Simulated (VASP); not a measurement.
# MnAu: convergence with the plane-wave cutoff and SCF solver, part 2 of 3

How sensitive are energy, pressure and forces of MnAu to the plane-wave cutoff and SCF solver? The atoms are off their equilibrium sites, so that forces can be compared too. The series runs use PBEsol. The atoms of the start are displaced at random from the sites of a Pm-3m cell.

VASP 6.6.1; PBEsol, spin-polarised from a ferromagnetic start (one magnetic atom a cell); plane waves and PAW (Mn_pv, Au).

Still holding for the runs below: The cell holds one magnetic atom, so no antiferromagnetic order fits into it. The k-mesh is coarse for a metal.

So far. Step 5 (Plane-wave cutoff: ENCUT = 270): Against the run before the energy moves by -54.53 meV an atom and the pressure by +13.61 GPa, after 13 cycles in 47 s.

### Step 6. Plane-wave cutoff: ENCUT = 310

File INCAR:

```
SYSTEM = MnAu
PREC = Accurate
ENCUT = 310
EDIFF = 1E-06
NELM = 100
ISMEAR = -1
SIGMA = 0.05
LREAL = .FALSE.
ALGO = Normal
GGA = PS
NBANDS = 22
ISPIN = 2
MAGMOM = 4 0
LASPH = .TRUE.
LMAXMIX = 4
LORBIT = 11
LWAVE = .FALSE.
LCHARG = .FALSE.
KPAR = 2
ISIF = 2
```

File POSCAR:

```
MnAu
1.0
    3.2077580700      0.0000000000      0.0000000000
    0.0000000000      3.2077580700      0.0000000000
    0.0000000000      0.0000000000      3.2077580700
Mn Au
1 1
Direct
    0.4993580000      0.4963820000      0.4784490000
    0.0004550000      0.0144430000     -0.0013720000
```

File KPOINTS:

```
Automatic mesh
0
Gamma
7 7 7
0 0 0
```

The projector-augmented-wave data sets are Mn_pv and Au (PBE family, release 64).

Run with:

```
$ mpirun -np 2 vasp_std
```

The log of the run:

```text
[... set-up lines as in an earlier step ...]
 entering main loop
       N       E                     dE             d eps       ncg     rms          rms(c)
DAV:   1     0.145857951396E+03    0.14586E+03   -0.99617E+03 15970   0.868E+02
DAV:   2    -0.101093152764E+02   -0.15597E+03   -0.14919E+03 16036   0.261E+02
DAV:   3    -0.145965554410E+02   -0.44872E+01   -0.44718E+01 17326   0.510E+01
DAV:   4    -0.146338726313E+02   -0.37317E-01   -0.37314E-01 17450   0.450E+00
[...]
DAV:  12    -0.134360906525E+02   -0.14312E-04   -0.96385E-05 17932   0.650E-02    0.393E-02
DAV:  13    -0.134360913511E+02   -0.69858E-06   -0.11179E-05 17656   0.252E-02    0.183E-02
DAV:  14    -0.134360906592E+02    0.69191E-06   -0.17519E-06 12804   0.111E-02
   1 F= -.13436091E+02 E0= -.13433079E+02  d E =-.602279E-02  mag=     4.2943
```

The job ended after 50 s (2 MPI ranks of Intel Xeon Platinum 8488C (Sapphire Rapids), shared host; peak memory 0.38 GiB).

OUTCAR, selected parts (step 6):

```text
  Total       -1.0316371     -1.0522067     -1.0572318      0.0035764      0.0631861      0.0038382
  in kB      -50.0763578    -51.0748162    -51.3187408      0.1736014      3.0670936      0.1863098
  external PRESSURE =     -50.8233049 kB  Pullay stress =       0.0000000 kB

 POSITION                                       TOTAL-FORCE (eV/Angst)
 -----------------------------------------------------------------------------------
      1.60182      1.59227      1.53475         0.014344      0.234994      0.263702
      0.00146      0.04633      3.20336        -0.014344     -0.234994     -0.263702
 -----------------------------------------------------------------------------------
    total drift:                               -0.000343     -0.001777      0.001968

  FREE ENERGIE OF THE ION-ELECTRON SYSTEM (eV)
  ---------------------------------------------------
  free  energy   TOTEN  =       -13.4360906592 eV

  energy  without entropy=      -13.4300678645  energy(sigma->0) =      -13.43307926

 magnetization (x)
# of ion       s       p       d       tot
------------------------------------------
    1        0.029   0.026   3.929   3.985
    2       -0.044  -0.014   0.168   0.110
--------------------------------------------------
tot         -0.014   0.012   4.097   4.095

[... 1 part as in an earlier step ...]

[... 2 further parts left out ...]
[key lines of the parts left out:]
E-fermi :   8.3293
```

Against the run before the energy moves by -7.04 meV an atom and the pressure by +3.31 GPa, after 14 cycles in 50 s.

### Step 7. Plane-wave cutoff: ENCUT = 350

INCAR, as its differences from that of step 6:

```diff
@@ -2,3 +2,3 @@
 PREC = Accurate
-ENCUT = 310
+ENCUT = 350
 EDIFF = 1E-06
```

POSCAR is that of step 6.

KPOINTS is that of step 6.

Run with:

```
$ mpirun -np 2 vasp_std
```

The log of the run:

```text
[... set-up lines as in an earlier step ...]
 entering main loop
       N       E                     dE             d eps       ncg     rms          rms(c)
DAV:   1     0.157356378778E+03    0.15736E+03   -0.10506E+04 15828   0.918E+02
DAV:   2    -0.964417132746E+01   -0.16700E+03   -0.15958E+03 15820   0.276E+02
DAV:   3    -0.145857694930E+02   -0.49416E+01   -0.49240E+01 17326   0.545E+01
DAV:   4    -0.146291410978E+02   -0.43372E-01   -0.43368E-01 17392   0.494E+00
[...]
DAV:  12    -0.134251079162E+02   -0.15455E-04   -0.10584E-04 18028   0.700E-02    0.413E-02
DAV:  13    -0.134251087871E+02   -0.87084E-06   -0.12648E-05 17578   0.272E-02    0.197E-02
DAV:  14    -0.134251079315E+02    0.85554E-06   -0.19470E-06 13928   0.120E-02
   1 F= -.13425108E+02 E0= -.13422093E+02  d E =-.603060E-02  mag=     4.2943
```

Run time: 54 s. Hardware: 2 MPI ranks; peak memory 0.41 GiB.

Parts of OUTCAR (step 7):

```text
  Total       -1.0626001     -1.0815504     -1.0867952      0.0035335      0.0632832      0.0038752
  in kB      -51.5793185    -52.4991811    -52.7537649      0.1715161      3.0718098      0.1881036
  external PRESSURE =     -52.2774215 kB  Pullay stress =       0.0000000 kB

 POSITION                                       TOTAL-FORCE (eV/Angst)
 -----------------------------------------------------------------------------------
      1.60182      1.59227      1.53475         0.014322      0.235515      0.265276
      0.00146      0.04633      3.20336        -0.014322     -0.235515     -0.265276
 -----------------------------------------------------------------------------------
    total drift:                               -0.000486     -0.002599      0.002935

  FREE ENERGIE OF THE ION-ELECTRON SYSTEM (eV)
  ---------------------------------------------------
  free  energy   TOTEN  =       -13.4251079315 eV

  energy  without entropy=      -13.4190773290  energy(sigma->0) =      -13.42209263

 magnetization (x)
# of ion       s       p       d       tot
------------------------------------------
    1        0.029   0.026   3.929   3.985
    2       -0.043  -0.014   0.168   0.110
--------------------------------------------------
tot         -0.014   0.012   4.098   4.095

[... 1 part as in an earlier step ...]

[... 2 further parts left out ...]
[key lines of the parts left out:]
E-fermi :   8.3277
```

Against the run before the energy moves by +5.49 meV an atom and the pressure by -0.15 GPa, after 14 cycles in 54 s.

### Step 8. Plane-wave cutoff: ENCUT = 430

INCAR, as its differences from that of step 7:

```diff
@@ -2,3 +2,3 @@
 PREC = Accurate
-ENCUT = 350
+ENCUT = 430
 EDIFF = 1E-06
```

POSCAR is that of step 7.

KPOINTS is that of step 7.

Run with:

```
$ mpirun -np 2 vasp_std
```

The log of the run:

```text
[... set-up lines as in an earlier step ...]
 entering main loop
       N       E                     dE             d eps       ncg     rms          rms(c)
DAV:   1     0.181995805634E+03    0.18200E+03   -0.11678E+04 15402   0.106E+03
DAV:   2    -0.861124891452E+01   -0.19061E+03   -0.18186E+03 15712   0.306E+02
DAV:   3    -0.145715863178E+02   -0.59603E+01   -0.59339E+01 17260   0.611E+01
DAV:   4    -0.146270038799E+02   -0.55418E-01   -0.55412E-01 17436   0.572E+00
[...]
DAV:  12    -0.134193778634E+02   -0.16997E-04   -0.11306E-04 17878   0.732E-02    0.417E-02
DAV:  13    -0.134193785153E+02   -0.65189E-06   -0.13181E-05 17674   0.277E-02    0.200E-02
DAV:  14    -0.134193776811E+02    0.83428E-06   -0.20893E-06 14284   0.124E-02
   1 F= -.13419378E+02 E0= -.13416335E+02  d E =-.608607E-02  mag=     4.2939
```

The job ended after 69 s (2 MPI ranks; peak memory 0.5 GiB).

OUTCAR, selected parts (step 8):

```text
  Total       -1.0209956     -1.0410579     -1.0460480      0.0035567      0.0636131      0.0039165
  in kB      -49.5598091    -50.5336462    -50.7758728      0.1726454      3.0878216      0.1901082
  external PRESSURE =     -50.2897760 kB  Pullay stress =       0.0000000 kB

 POSITION                                       TOTAL-FORCE (eV/Angst)
 -----------------------------------------------------------------------------------
      1.60182      1.59227      1.53475         0.014774      0.238474      0.264899
      0.00146      0.04633      3.20336        -0.014774     -0.238474     -0.264899
 -----------------------------------------------------------------------------------
    total drift:                                0.000326      0.001754      0.000524

  FREE ENERGIE OF THE ION-ELECTRON SYSTEM (eV)
  ---------------------------------------------------
  free  energy   TOTEN  =       -13.4193776811 eV

  energy  without entropy=      -13.4132916114  energy(sigma->0) =      -13.41633465

 magnetization (x)
# of ion       s       p       d       tot
------------------------------------------
    1        0.029   0.026   3.931   3.986
    2       -0.043  -0.014   0.168   0.110
--------------------------------------------------
tot         -0.014   0.012   4.099   4.096

[... 1 part as in an earlier step ...]

[... 2 further parts left out ...]
[key lines of the parts left out:]
E-fermi :   8.3244
```

Against the run before the energy moves by +2.88 meV an atom and the pressure by +0.20 GPa, after 14 cycles in 69 s.

### Step 9. Plane-wave cutoff: ENCUT = 540

INCAR, as its differences from that of step 8:

```diff
@@ -2,3 +2,3 @@
 PREC = Accurate
-ENCUT = 430
+ENCUT = 540
 EDIFF = 1E-06
```

POSCAR is that of step 8.

KPOINTS is that of step 8.

Run with:

```
$ mpirun -np 2 vasp_std
```

The log of the run:

```text
[... set-up lines as in an earlier step ...]
 entering main loop
       N       E                     dE             d eps       ncg     rms          rms(c)
DAV:   1     0.204304624154E+03    0.20430E+03   -0.13306E+04 15262   0.125E+03
DAV:   2    -0.772330769193E+01   -0.21203E+03   -0.20190E+03 15628   0.339E+02
DAV:   3    -0.145632020403E+02   -0.68399E+01   -0.68013E+01 17320   0.677E+01
DAV:   4    -0.146279699963E+02   -0.64768E-01   -0.64761E-01 17390   0.634E+00
[...]
DAV:  12    -0.134204127778E+02   -0.16880E-04   -0.11141E-04 17866   0.730E-02    0.408E-02
DAV:  13    -0.134204135893E+02   -0.81152E-06   -0.12714E-05 17668   0.273E-02    0.194E-02
DAV:  14    -0.134204127217E+02    0.86760E-06   -0.19482E-06 13092   0.118E-02
   1 F= -.13420413E+02 E0= -.13417367E+02  d E =-.609095E-02  mag=     4.2939
```

Elapsed: 79 s, on 2 MPI ranks; peak memory 0.59 GiB.

From OUTCAR (step 9):

```text
  Total       -0.9420403     -0.9621103     -0.9671018      0.0035649      0.0637815      0.0039262
  in kB      -45.7272661    -46.7014781    -46.9437713      0.1730418      3.0959983      0.1905810
  external PRESSURE =     -46.4575052 kB  Pullay stress =       0.0000000 kB

 POSITION                                       TOTAL-FORCE (eV/Angst)
 -----------------------------------------------------------------------------------
      1.60182      1.59227      1.53475         0.014773      0.238459      0.264880
      0.00146      0.04633      3.20336        -0.014773     -0.238459     -0.264880
 -----------------------------------------------------------------------------------
    total drift:                                0.000326      0.001757      0.000530

  FREE ENERGIE OF THE ION-ELECTRON SYSTEM (eV)
  ---------------------------------------------------
  free  energy   TOTEN  =       -13.4204127217 eV

  energy  without entropy=      -13.4143217765  energy(sigma->0) =      -13.41736725

[... 2 parts as in an earlier step ...]

[... 2 further parts left out ...]
[key lines of the parts left out:]
E-fermi :   8.3239
```

Against the run before the energy moves by -0.52 meV an atom and the pressure by +0.38 GPa, after 14 cycles in 79 s.

### Step 10. The plane-wave cutoff series as a table

This step: convergence of PBEsol results with the cutoff; plane waves and PAW (VASP 6.6.1).

No new run; the numbers come from the runs before.

Differences are taken from the run with ENCUT = 540. Results of the series, by row:

```csv
setting,status,energy less the reference (meV/atom),pressure (GPa),largest force difference (meV/Å),moment (μB),SCF cycles,wall time (s)
ENCUT = 160,converged,3914,-415,120,4.083,14,22
ENCUT = 200,converged,551.5,-98.96,37.05,4.27,14,26
ENCUT = 240,converged,53.71,-22,7.864,4.292,14,28
ENCUT = 270,converged,-0.8203,-8.396,3.742,4.294,13,47
ENCUT = 310,converged,-7.856,-5.082,3.465,4.294,14,50
ENCUT = 350,converged,-2.363,-5.228,2.944,4.294,14,54
ENCUT = 430,converged,0.5163,-5.029,0.019,4.294,14,69
ENCUT = 540,converged,0,-4.646,0,4.294,14,79
```

### Step 11. SCF solver: ALGO = Normal

This step: PBEsol, spin-polarised from a ferromagnetic start (one magnetic atom a cell); plane waves and PAW (Mn_pv, Au) (VASP 6.6.1).

All solvers should reach one answer; they differ in cycles and robustness.

INCAR, as its differences from that of step 9:

```diff
@@ -2,3 +2,3 @@
 PREC = Accurate
-ENCUT = 540
+ENCUT = 400
 EDIFF = 1E-06
```

POSCAR is that of step 9.

KPOINTS is that of step 9.

Run with:

```
$ mpirun -np 2 vasp_std
```

The log of the run:

```text
[... set-up lines as in an earlier step ...]
 entering main loop
       N       E                     dE             d eps       ncg     rms          rms(c)
DAV:   1     0.172496057758E+03    0.17250E+03   -0.11258E+04 15526   0.101E+03
DAV:   2    -0.895519840103E+01   -0.18145E+03   -0.17306E+03 15772   0.295E+02
DAV:   3    -0.145756674843E+02   -0.56205E+01   -0.55938E+01 17314   0.588E+01
DAV:   4    -0.146271483409E+02   -0.51481E-01   -0.51476E-01 17552   0.547E+00
DAV:   5    -0.146280774260E+02   -0.92909E-03   -0.92907E-03 18174   0.742E-01    0.122E+01
DAV:   6    -0.136337965500E+02    0.99428E+00   -0.94505E+00 16810   0.277E+01    0.920E+00
DAV:   7    -0.134807390977E+02    0.15306E+00   -0.30179E+00 17002   0.210E+01    0.599E+00
DAV:   8    -0.134294533063E+02    0.51286E-01   -0.23925E-01 17314   0.457E+00    0.309E+00
DAV:   9    -0.134215146525E+02    0.79387E-02   -0.32748E-02 18432   0.170E+00    0.161E+00
DAV:  10    -0.134198136990E+02    0.17010E-02   -0.74840E-03 17530   0.730E-01    0.218E-01
DAV:  11    -0.134197625927E+02    0.51106E-04   -0.15442E-03 17380   0.453E-01    0.745E-02
DAV:  12    -0.134197794556E+02   -0.16863E-04   -0.11290E-04 17986   0.727E-02    0.419E-02
DAV:  13    -0.134197800458E+02   -0.59025E-06   -0.13366E-05 17626   0.278E-02    0.201E-02
DAV:  14    -0.134197792045E+02    0.84135E-06   -0.20970E-06 14430   0.123E-02
   1 F= -.13419779E+02 E0= -.13416742E+02  d E =-.607433E-02  mag=     4.2940
```

It took 74 s on 2 MPI ranks; peak memory 0.48 GiB; 2.4 min of CPU time.

From OUTCAR (step 11):

```text
   ENCUT  =  400.0 eV  29.40 Ry    5.42 a.u.   5.23  5.23  5.23*2*pi/ulx,y,z

   NELECT =      24.0000    total number of electrons

 E-fermi :   8.3251

 spin component 1
 k-point     1 :       0.0000    0.0000    0.0000
  band No.  band energies     occupation
    ...
     10       5.8562      1.00000
     11       5.8735      1.00000
     12       6.7252      1.00000
     13       6.7273      1.00000
     14       6.7563      1.00000
     15      14.4287      0.00000
     16      14.4476      0.00000
     17      14.4561      0.00000
     18      19.7076      0.00000
     19      21.5571      0.00000
    ...

 k-point     2 :       0.1429    0.0000    0.0000
  band No.  band energies     occupation
    ...
     10       5.6943      1.00000
     11       5.9299      1.00000
     12       6.4722      1.00000
     13       6.4817      1.00000
     14       6.6260      1.00000
     15      12.4851      0.00000
     16      15.1731      0.00000
     17      15.1783      0.00000
     18      20.3444      0.00000
     19      21.3336      0.00000
    ...

  Total       -1.0570418     -1.0770710     -1.0820477      0.0035503      0.0634869      0.0039075
  in kB      -51.3095171    -52.2817481    -52.5233214      0.1723363      3.0816985      0.1896718
  external PRESSURE =     -52.0381955 kB  Pullay stress =       0.0000000 kB

 POSITION                                       TOTAL-FORCE (eV/Angst)
 -----------------------------------------------------------------------------------
      1.60182      1.59227      1.53475         0.014768      0.238391      0.264807
      0.00146      0.04633      3.20336        -0.014768     -0.238391     -0.264807
 -----------------------------------------------------------------------------------
    total drift:                                0.000327      0.001763      0.000532

  FREE ENERGIE OF THE ION-ELECTRON SYSTEM (eV)
  ---------------------------------------------------
  free  energy   TOTEN  =       -13.4197792045 eV

  energy  without entropy=      -13.4137048701  energy(sigma->0) =      -13.41674204

 magnetization (x)
# of ion       s       p       d       tot
------------------------------------------
    1        0.029   0.026   3.930   3.986
    2       -0.043  -0.014   0.168   0.110
--------------------------------------------------
tot         -0.014   0.012   4.099   4.096

[... 5 parts as in an earlier step ...]

[... 16 further parts left out ...]
```

Numbers from this step:

| Quantity | Value |
| --- | --- |
| Fermi energy | 8.325 eV |
| pressure | -5.204 GPa |

The series starts at -6.7084 eV an atom and -5.20 GPa, after 14 cycles in 74 s.

### Step 12. SCF solver: ALGO = Fast

INCAR, as its differences from that of step 11:

```diff
@@ -8,3 +8,3 @@
 LREAL = .FALSE.
-ALGO = Normal
+ALGO = Fast
 GGA = PS
```

POSCAR is that of step 11.

KPOINTS is that of step 11.

Run with:

```
$ mpirun -np 2 vasp_std
```

The log of the run:

```text
[... set-up lines as in an earlier step ...]
 entering main loop
       N       E                     dE             d eps       ncg     rms          rms(c)
[... 5 cycles as in an earlier step ...]
RMM:   6    -0.136429130008E+02    0.98516E+00   -0.37586E+00 17261   0.159E+01    0.930E+00
RMM:   7    -0.134915812664E+02    0.15133E+00   -0.69941E-01 16741   0.630E+00    0.602E+00
RMM:   8    -0.134277703804E+02    0.63811E-01   -0.59621E-02 17586   0.184E+00    0.308E+00
RMM:   9    -0.134209011918E+02    0.68692E-02   -0.11328E-02 17106   0.750E-01    0.157E+00
[...]
RMM:  13    -0.134197775113E+02    0.21272E-05   -0.27328E-05 18807   0.411E-02    0.237E-02
RMM:  14    -0.134197787083E+02   -0.11970E-05   -0.95297E-06 18159   0.240E-02    0.678E-03
RMM:  15    -0.134197787063E+02    0.19959E-08   -0.18907E-06 13524   0.875E-03
   1 F= -.13419779E+02 E0= -.13416742E+02  d E =-.607359E-02  mag=     4.2938
```

The job ended after 78 s (2 MPI ranks; peak memory 0.48 GiB; 2.6 min of CPU time).

OUTCAR, selected parts (step 12):

```text
  Total       -1.0341445     -1.0542405     -1.0592382      0.0035531      0.0635177      0.0039122
  in kB      -50.1980670    -51.1735378    -51.4161327      0.1724685      3.0831900      0.1899015
  external PRESSURE =     -50.9292458 kB  Pullay stress =       0.0000000 kB

 POSITION                                       TOTAL-FORCE (eV/Angst)
 -----------------------------------------------------------------------------------
      1.60182      1.59227      1.53475         0.014786      0.238632      0.265073
      0.00146      0.04633      3.20336        -0.014786     -0.238632     -0.265073
 -----------------------------------------------------------------------------------
    total drift:                                0.000303      0.001356      0.000084

  FREE ENERGIE OF THE ION-ELECTRON SYSTEM (eV)
  ---------------------------------------------------
  free  energy   TOTEN  =       -13.4197787063 eV

  energy  without entropy=      -13.4137051128  energy(sigma->0) =      -13.41674191

[... 3 parts as in an earlier step ...]

[... 1 further part left out ...]
[key lines of the parts left out:]
E-fermi :   8.3250
```

Against the first of the series the energy stays within 0.01 meV an atom; the pressure moves by +0.11 GPa, after 15 cycles in 78 s.

[end of part 2 of 3]

[Lines on the potential files, build, host, timing and source positions are cut from VASP's logs without a mark.]

[Logs are printed without paths, hosts, clocks, repeated set-up lines and the standing remarks that a program may print on its own settings, such as how far it seeks lower states.]

[Hosts, paths, dates, database ids (printed as entryN), source tags and the programs' standing remarks are cut or masked in the printed files.]

[A measured line is paired with the nearest computed mode of its activity, which favours agreement.]

[In band tables of VASP the shares of atoms and orbitals are scaled to a sum of 1 inside the atoms' spheres.]
